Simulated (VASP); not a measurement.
# CoSi2: molecular dynamics, part 2 of 3

How do the atoms of CoSi2 move at these temperatures? The start is a cell from a database of measured crystal structures.

VASP 6.6.1, plane waves and PAW; the level of theory is named at each step.

Still holding for the runs below: The magnetic state follows from one typed start and may not be the lowest.

So far. Step 2 (Relax the host): The run ended after 3 ionic steps, 0.022 eV below its first step, once forces and stress met EDIFFG = -0.02.

The database entry behind the starting cell differs from later determinations by our own check (0.1 to 0.3 % short, probably kX units), so it need not match the best structure at ambient conditions.

## (3) Molecular dynamics

This step: PBE with D3(BJ), spin-polarised from a ferromagnetic start; plane waves and PAW (Co, Si) (VASP 6.6.1).

System of this step: CoSi2. It takes space group Fm-3m (No. 225, cubic). Conventional cell: a = 5.300 Å, b = 5.300 Å, c = 5.300 Å, α = 90.00°, β = 90.00°, γ = 90.00°. Nearest to Co lie 8 Si at 2.30 Å. Nearest to Si lie 4 Co at 2.30 Å. Farther neighbours are not listed.

Few k-points, a looser threshold and, at fixed cell, a modest cutoff make many steps affordable, at some cost in the accuracy of forces and more in that of pressure. The electronic smearing is set to the highest ionic temperature of the stage, and to no less than 300 K.

The input, INCAR:

```
SYSTEM = CoSi2
PREC = Normal
ENCUT = 230
EDIFF = 1E-04
NELM = 120
ISMEAR = -1
SIGMA = 0.1293
LREAL = Auto
ALGO = Fast
GGA = PE
IVDW = 12
NBANDS = 114
ISPIN = 2
MAGMOM = 2 2 2 2 2 2 2 2 0 0 0 0 0 0 0 0 0 0 0 0 0 0 0 0
LASPH = .TRUE.
LMAXMIX = 4
LWAVE = .FALSE.
LCHARG = .FALSE.
NCORE = 4
IBRION = 0
NSW = 180
POTIM = 2
TEBEG = 300
TEEND = 1500
ISYM = 0
ISIF = 2
NELMIN = 4
MAXMIX = 40
NBLOCK = 5
RANDOM_SEED = 472122 0 0
NWRITE = 1
MDALGO = 0
SMASS = -1
```

The input, POSCAR:

```
CoSi2
1.0
    0.0000000000      5.3004441350      5.3004441350
    5.3004441350      0.0000000000      5.3004441350
    5.3004441350      5.3004441350      0.0000000000
Co Si
8 16
Direct
    0.0000000000      0.0000000000      0.0000000000
    0.0000000000      0.0000000000      0.5000000000
    0.0000000000      0.5000000000      0.0000000000
    0.0000000000      0.5000000000      0.5000000000
    0.5000000000      0.0000000000      0.0000000000
    0.5000000000      0.0000000000      0.5000000000
    0.5000000000      0.5000000000      0.0000000000
    0.5000000000      0.5000000000      0.5000000000
    0.3750000000      0.3750000000      0.3750000000
    0.3750000000      0.3750000000      0.8750000000
    0.3750000000      0.8750000000      0.3750000000
    0.3750000000      0.8750000000      0.8750000000
    0.8750000000      0.3750000000      0.3750000000
    0.8750000000      0.3750000000      0.8750000000
    0.8750000000      0.8750000000      0.3750000000
    0.8750000000      0.8750000000      0.8750000000
    0.1250000000      0.1250000000      0.1250000000
    0.1250000000      0.1250000000      0.6250000000
    0.1250000000      0.6250000000      0.1250000000
    0.1250000000      0.6250000000      0.6250000000
    0.6250000000      0.1250000000      0.1250000000
    0.6250000000      0.1250000000      0.6250000000
    0.6250000000      0.6250000000      0.1250000000
    0.6250000000      0.6250000000      0.6250000000
```

The input, KPOINTS:

```
Automatic mesh
0
Gamma
2 2 2
0 0 0
```

Potentials, in the order of the species: Co and Si (PBE family, release 64).

The run is started by

```console
$ mpirun -np 4 vasp_std
```

Output:

```text
[banner, memory and clock lines left out]
running    4 mpi-ranks, on    1 nodes
 distrk:  each k-point on    4 cores,    1 groups
 distr:  one band on    4 cores,    1 groups

 POSCAR found type information on POSCAR CoSi
 POSCAR found :  2 types and      24 ions
 LDA part: xc-table for (Slater+PW92), standard interpolation
 POSCAR, INCAR and KPOINTS ok, starting setup
 FFT: planning ... GRIDC
 FFT: planning ... GRID_SOFT
 FFT: planning ... GRID
 WAVECAR not read
 prediction of wavefunctions initialized - no I/O
 entering main loop
       N       E                     dE             d eps       ncg     rms          rms(c)
DAV:   1     0.506413460218E+03    0.50641E+03   -0.30656E+04  3648   0.612E+02
DAV:   2    -0.110384008333E+03   -0.61680E+03   -0.55772E+03  3818   0.187E+02
DAV:   3    -0.160950070266E+03   -0.50566E+02   -0.47572E+02  4238   0.594E+01
DAV:   4    -0.162344049840E+03   -0.13940E+01   -0.13844E+01  4436   0.108E+01
DAV:   5    -0.162373951417E+03   -0.29902E-01   -0.29886E-01  4502   0.146E+00    0.492E+01
RMM:   6    -0.194878456789E+03   -0.32505E+02   -0.21514E+02  3648   0.511E+01    0.490E+01
RMM:   7    -0.153745446704E+03    0.41133E+02   -0.80797E+01  3648   0.302E+01    0.140E+01
RMM:   8    -0.153385071738E+03    0.36037E+00   -0.14249E+00  3648   0.344E+00    0.546E+00
RMM:   9    -0.153349550582E+03    0.35521E-01   -0.34464E-01  3648   0.130E+00    0.358E+00
RMM:  10    -0.153435920385E+03   -0.86370E-01   -0.33532E-01  3652   0.197E+00    0.419E+00
RMM:  11    -0.153277794777E+03    0.15813E+00   -0.12868E-01  3648   0.128E+00    0.949E-01
RMM:  12    -0.153284005538E+03   -0.62108E-02   -0.18231E-02  3655   0.392E-01    0.968E-01
RMM:  13    -0.153279149068E+03    0.48565E-02   -0.95144E-03  3666   0.323E-01    0.477E-01
RMM:  14    -0.153279461478E+03   -0.31241E-03   -0.30375E-03  3650   0.162E-01    0.185E-01
RMM:  15    -0.153279998422E+03   -0.53694E-03   -0.12315E-03  3602   0.109E-01    0.203E-01
RMM:  16    -0.153279695037E+03    0.30339E-03   -0.48827E-04  3182   0.721E-02    0.550E-02
RMM:  17    -0.153279721804E+03   -0.26768E-04   -0.12317E-04  2445   0.281E-02
      1 T=   307. E= -.16332701E+03 F= -.16423873E+03 E0= -.16406440E+03  EK= 0.91172E+00 SP= 0.00E+00 SK= 0.00E+00 mag=     -0.004
 bond charge predicted
       N       E                     dE             d eps       ncg     rms          rms(c)
DAV:   1    -0.153266274456E+03    0.13421E-01   -0.25136E+00  3960   0.366E+00    0.377E-01
RMM:   2    -0.153269659635E+03   -0.33852E-02   -0.38815E-02  3648   0.673E-01    0.550E-01
RMM:   3    -0.153268347524E+03    0.13121E-02   -0.88442E-03  3648   0.325E-01    0.281E-01
RMM:   4    -0.153267575744E+03    0.77178E-03   -0.15098E-03  3648   0.135E-01    0.101E-01
RMM:   5    -0.153267793247E+03   -0.21750E-03   -0.67257E-04  3505   0.864E-02    0.185E-01
RMM:   6    -0.153267488110E+03    0.30514E-03   -0.36995E-04  3107   0.684E-02    0.537E-02
RMM:   7    -0.153267472140E+03    0.15970E-04   -0.66660E-05  2450   0.272E-02
      2 T=   303. E= -.16332681E+03 F= -.16422647E+03 E0= -.16405215E+03  EK= 0.89966E+00 SP= 0.00E+00 SK= 0.00E+00 mag=      0.000
[... from here on, the cycles between the ionic steps are left out ...]
      4 T=   272. E= -.16332627E+03 F= -.16413469E+03 E0= -.16396042E+03  EK= 0.80843E+00 SP= 0.00E+00 SK= 0.00E+00 mag=     -0.000
      7 T=   304. E= -.16294958E+03 F= -.16385378E+03 E0= -.16367968E+03  EK= 0.90420E+00 SP= 0.00E+00 SK= 0.00E+00 mag=     -0.000
     10 T=   175. E= -.16294820E+03 F= -.16346944E+03 E0= -.16329549E+03  EK= 0.52124E+00 SP= 0.00E+00 SK= 0.00E+00 mag=      0.000
     13 T=   285. E= -.16219452E+03 F= -.16304093E+03 E0= -.16286657E+03  EK= 0.84641E+00 SP= 0.00E+00 SK= 0.00E+00 mag=      0.000
     16 T=   407. E= -.16154565E+03 F= -.16275466E+03 E0= -.16257846E+03  EK= 0.12090E+01 SP= 0.00E+00 SK= 0.00E+00 mag=     -0.000
     19 T=   375. E= -.16152909E+03 F= -.16264477E+03 E0= -.16246320E+03  EK= 0.11157E+01 SP= 0.00E+00 SK= 0.00E+00 mag=      0.000
     22 T=   451. E= -.16137284E+03 F= -.16271391E+03 E0= -.16252415E+03  EK= 0.13411E+01 SP= 0.00E+00 SK= 0.00E+00 mag=     -0.000
     25 T=   480. E= -.16137381E+03 F= -.16280049E+03 E0= -.16260059E+03  EK= 0.14267E+01 SP= 0.00E+00 SK= 0.00E+00 mag=     -0.000
     28 T=   463. E= -.16140089E+03 F= -.16277770E+03 E0= -.16256872E+03  EK= 0.13768E+01 SP= 0.00E+00 SK= 0.00E+00 mag=     -0.000
     31 T=   507. E= -.16112632E+03 F= -.16263264E+03 E0= -.16241823E+03  EK= 0.15063E+01 SP= 0.00E+00 SK= 0.00E+00 mag=      0.000
     34 T=   431. E= -.16112170E+03 F= -.16240164E+03 E0= -.16218574E+03  EK= 0.12799E+01 SP= 0.00E+00 SK= 0.00E+00 mag=     -0.000
     37 T=   519. E= -.16065390E+03 F= -.16219670E+03 E0= -.16198202E+03  EK= 0.15428E+01 SP= 0.00E+00 SK= 0.00E+00 mag=      0.000
     40 T=   461. E= -.16065374E+03 F= -.16202389E+03 E0= -.16181103E+03  EK= 0.13701E+01 SP= 0.00E+00 SK= 0.00E+00 mag=     -0.000
     43 T=   539. E= -.16027249E+03 F= -.16187539E+03 E0= -.16166367E+03  EK= 0.16029E+01 SP= 0.00E+00 SK= 0.00E+00 mag=      0.000
     46 T=   607. E= -.15990845E+03 F= -.16171207E+03 E0= -.16150046E+03  EK= 0.18036E+01 SP= 0.00E+00 SK= 0.00E+00 mag=      0.000
     49 T=   559. E= -.15990425E+03 F= -.16156698E+03 E0= -.16135494E+03  EK= 0.16627E+01 SP= 0.00E+00 SK= 0.00E+00 mag=     -0.000
     52 T=   646. E= -.15964414E+03 F= -.16156395E+03 E0= -.16135177E+03  EK= 0.19198E+01 SP= 0.00E+00 SK= 0.00E+00 mag=     -0.000
     55 T=   686. E= -.15964534E+03 F= -.16168597E+03 E0= -.16147400E+03  EK= 0.20406E+01 SP= 0.00E+00 SK= 0.00E+00 mag=     -0.000
     58 T=   701. E= -.15973267E+03 F= -.16181783E+03 E0= -.16160692E+03  EK= 0.20852E+01 SP= 0.00E+00 SK= 0.00E+00 mag=      0.000
     61 T=   707. E= -.15977283E+03 F= -.16187374E+03 E0= -.16166560E+03  EK= 0.21009E+01 SP= 0.00E+00 SK= 0.00E+00 mag=      0.000
     64 T=   702. E= -.15977209E+03 F= -.16185925E+03 E0= -.16165485E+03  EK= 0.20872E+01 SP= 0.00E+00 SK= 0.00E+00 mag=     -0.000
     67 T=   743. E= -.15965504E+03 F= -.16186458E+03 E0= -.16166341E+03  EK= 0.22095E+01 SP= 0.00E+00 SK= 0.00E+00 mag=      0.000
     70 T=   773. E= -.15965525E+03 F= -.16195315E+03 E0= -.16175428E+03  EK= 0.22979E+01 SP= 0.00E+00 SK= 0.00E+00 mag=     -0.000
     73 T=   807. E= -.15970090E+03 F= -.16209987E+03 E0= -.16190238E+03  EK= 0.23990E+01 SP= 0.00E+00 SK= 0.00E+00 mag=     -0.000
     76 T=   807. E= -.15982233E+03 F= -.16222055E+03 E0= -.16202391E+03  EK= 0.23982E+01 SP= 0.00E+00 SK= 0.00E+00 mag=      0.000
     79 T=   834. E= -.15982168E+03 F= -.16229984E+03 E0= -.16210528E+03  EK= 0.24782E+01 SP= 0.00E+00 SK= 0.00E+00 mag=     -0.000
     82 T=   850. E= -.15985830E+03 F= -.16238679E+03 E0= -.16219757E+03  EK= 0.25285E+01 SP= 0.00E+00 SK= 0.00E+00 mag=      0.000
     85 T=   880. E= -.15985849E+03 F= -.16247582E+03 E0= -.16229306E+03  EK= 0.26173E+01 SP= 0.00E+00 SK= 0.00E+00 mag=     -0.000
     88 T=   877. E= -.15989870E+03 F= -.16250632E+03 E0= -.16232727E+03  EK= 0.26076E+01 SP= 0.00E+00 SK= 0.00E+00 mag=      0.000
     91 T=   907. E= -.15976356E+03 F= -.16245908E+03 E0= -.16228041E+03  EK= 0.26955E+01 SP= 0.00E+00 SK= 0.00E+00 mag=      0.000
     94 T=   885. E= -.15976232E+03 F= -.16239465E+03 E0= -.16221382E+03  EK= 0.26323E+01 SP= 0.00E+00 SK= 0.00E+00 mag=     -0.000
     97 T=   945. E= -.15960113E+03 F= -.16241013E+03 E0= -.16222402E+03  EK= 0.28090E+01 SP= 0.00E+00 SK= 0.00E+00 mag=     -0.000
    100 T=   955. E= -.15960260E+03 F= -.16244056E+03 E0= -.16224580E+03  EK= 0.28380E+01 SP= 0.00E+00 SK= 0.00E+00 mag=      0.000
    103 T=   929. E= -.15952636E+03 F= -.16228808E+03 E0= -.16208258E+03  EK= 0.27617E+01 SP= 0.00E+00 SK= 0.00E+00 mag=     -0.000
    106 T=  1007. E= -.15885967E+03 F= -.16185249E+03 E0= -.16163626E+03  EK= 0.29928E+01 SP= 0.00E+00 SK= 0.00E+00 mag=     -0.000
    109 T=   764. E= -.15884316E+03 F= -.16111404E+03 E0= -.16089013E+03  EK= 0.22709E+01 SP= 0.00E+00 SK= 0.00E+00 mag=      0.000
    112 T=   960. E= -.15750010E+03 F= -.16035516E+03 E0= -.16012906E+03  EK= 0.28551E+01 SP= 0.00E+00 SK= 0.00E+00 mag=     -0.000
    115 T=   737. E= -.15749882E+03 F= -.15969051E+03 E0= -.15946505E+03  EK= 0.21917E+01 SP= 0.00E+00 SK= 0.00E+00 mag=     -0.000
    118 T=   984. E= -.15634974E+03 F= -.15927447E+03 E0= -.15905125E+03  EK= 0.29247E+01 SP= 0.00E+00 SK= 0.00E+00 mag=     -0.000
    121 T=  1107. E= -.15565809E+03 F= -.15894820E+03 E0= -.15872893E+03  EK= 0.32901E+01 SP= 0.00E+00 SK= 0.00E+00 mag=     -0.000
    124 T=  1037. E= -.15565098E+03 F= -.15873461E+03 E0= -.15852082E+03  EK= 0.30836E+01 SP= 0.00E+00 SK= 0.00E+00 mag=      0.000
    127 T=  1159. E= -.15534755E+03 F= -.15879188E+03 E0= -.15858445E+03  EK= 0.34443E+01 SP= 0.00E+00 SK= 0.00E+00 mag=      0.000
    130 T=  1273. E= -.15534853E+03 F= -.15913342E+03 E0= -.15892803E+03  EK= 0.37849E+01 SP= 0.00E+00 SK= 0.00E+00 mag=     -0.000
    133 T=  1280. E= -.15579152E+03 F= -.15959765E+03 E0= -.15938770E+03  EK= 0.38061E+01 SP= 0.00E+00 SK= 0.00E+00 mag=     -0.000
    136 T=  1207. E= -.15644679E+03 F= -.16003421E+03 E0= -.15982050E+03  EK= 0.35874E+01 SP= 0.00E+00 SK= 0.00E+00 mag=      0.000
    139 T=  1308. E= -.15644281E+03 F= -.16033297E+03 E0= -.16012262E+03  EK= 0.38902E+01 SP= 0.00E+00 SK= 0.00E+00 mag=      0.000
    142 T=  1259. E= -.15677900E+03 F= -.16052184E+03 E0= -.16031769E+03  EK= 0.37428E+01 SP= 0.00E+00 SK= 0.00E+00 mag=     -0.000
    145 T=  1329. E= -.15677852E+03 F= -.16072952E+03 E0= -.16052784E+03  EK= 0.39510E+01 SP= 0.00E+00 SK= 0.00E+00 mag=     -0.000
    148 T=  1344. E= -.15703694E+03 F= -.16103247E+03 E0= -.16082943E+03  EK= 0.39955E+01 SP= 0.00E+00 SK= 0.00E+00 mag=     -0.000
    151 T=  1307. E= -.15736992E+03 F= -.16125463E+03 E0= -.16105268E+03  EK= 0.38847E+01 SP= 0.00E+00 SK= 0.00E+00 mag=     -0.000
    154 T=  1267. E= -.15736949E+03 F= -.16113664E+03 E0= -.16093933E+03  EK= 0.37671E+01 SP= 0.00E+00 SK= 0.00E+00 mag=      0.000
    157 T=  1283. E= -.15687682E+03 F= -.16069033E+03 E0= -.16049610E+03  EK= 0.38135E+01 SP= 0.00E+00 SK= 0.00E+00 mag=      0.000
    160 T=  1141. E= -.15687162E+03 F= -.16026444E+03 E0= -.16006855E+03  EK= 0.33928E+01 SP= 0.00E+00 SK= 0.00E+00 mag=     -0.000
    163 T=  1401. E= -.15615117E+03 F= -.16031700E+03 E0= -.16012218E+03  EK= 0.41658E+01 SP= 0.00E+00 SK= 0.00E+00 mag=      0.000
    166 T=  1407. E= -.15633723E+03 F= -.16051925E+03 E0= -.16032916E+03  EK= 0.41820E+01 SP= 0.00E+00 SK= 0.00E+00 mag=     -0.000
    169 T=  1359. E= -.15633540E+03 F= -.16037716E+03 E0= -.16018853E+03  EK= 0.40418E+01 SP= 0.00E+00 SK= 0.00E+00 mag=      0.000
    172 T=  1425. E= -.15591406E+03 F= -.16014955E+03 E0= -.15996125E+03  EK= 0.42355E+01 SP= 0.00E+00 SK= 0.00E+00 mag=      0.000
    175 T=  1471. E= -.15591655E+03 F= -.16029086E+03 E0= -.16009828E+03  EK= 0.43743E+01 SP= 0.00E+00 SK= 0.00E+00 mag=     -0.000
    178 T=  1512. E= -.15600919E+03 F= -.16050521E+03 E0= -.16030170E+03  EK= 0.44960E+01 SP= 0.00E+00 SK= 0.00E+00 mag=     -0.000
    179 T=  1507. E= -.15600952E+03 F= -.16048990E+03 E0= -.16028239E+03  EK= 0.44804E+01 SP= 0.00E+00 SK= 0.00E+00 mag=     -0.000
 bond charge predicted
 prediction of wavefunctions
       N       E                     dE             d eps       ncg     rms          rms(c)
DAV:   1    -0.149460535866E+03    0.74648E-01   -0.63466E-02  6216   0.220E+00    0.179E-01
RMM:   2    -0.149461498144E+03   -0.96228E-03   -0.96547E-03  3648   0.248E-01    0.852E-02
RMM:   3    -0.149461618338E+03   -0.12019E-03   -0.11281E-03  3612   0.101E-01    0.802E-02
RMM:   4    -0.149461640782E+03   -0.22444E-04   -0.27434E-04  2787   0.448E-02
    180 T=  1482. E= -.15600923E+03 F= -.16041657E+03 E0= -.16020585E+03  EK= 0.44073E+01 SP= 0.00E+00 SK= 0.00E+00 mag=     -0.000
Information: wavefunction orthogonal band  114  0.8434
 bond charge predicted
 prediction of wavefunctions
 wavefunctions rotated
```

It took 25 min on 4 MPI ranks of Intel Xeon 6975P-C (Granite Rapids), shared host; peak memory 1 GiB; 1.7 h of CPU time.

[end of part 2 of 3]

[Lines on the potential files, build, host, timing and source positions are cut from VASP's logs without a mark.]

[Logs are printed without paths, hosts, clocks, repeated set-up lines and the standing remarks that a program may print on its own settings, such as how far it seeks lower states.]

[Hosts, paths, dates, database ids (printed as entryN), source tags and the programs' standing remarks are cut or masked in the printed files.]

[Runs that stopped without an error message from VASP are left out.]
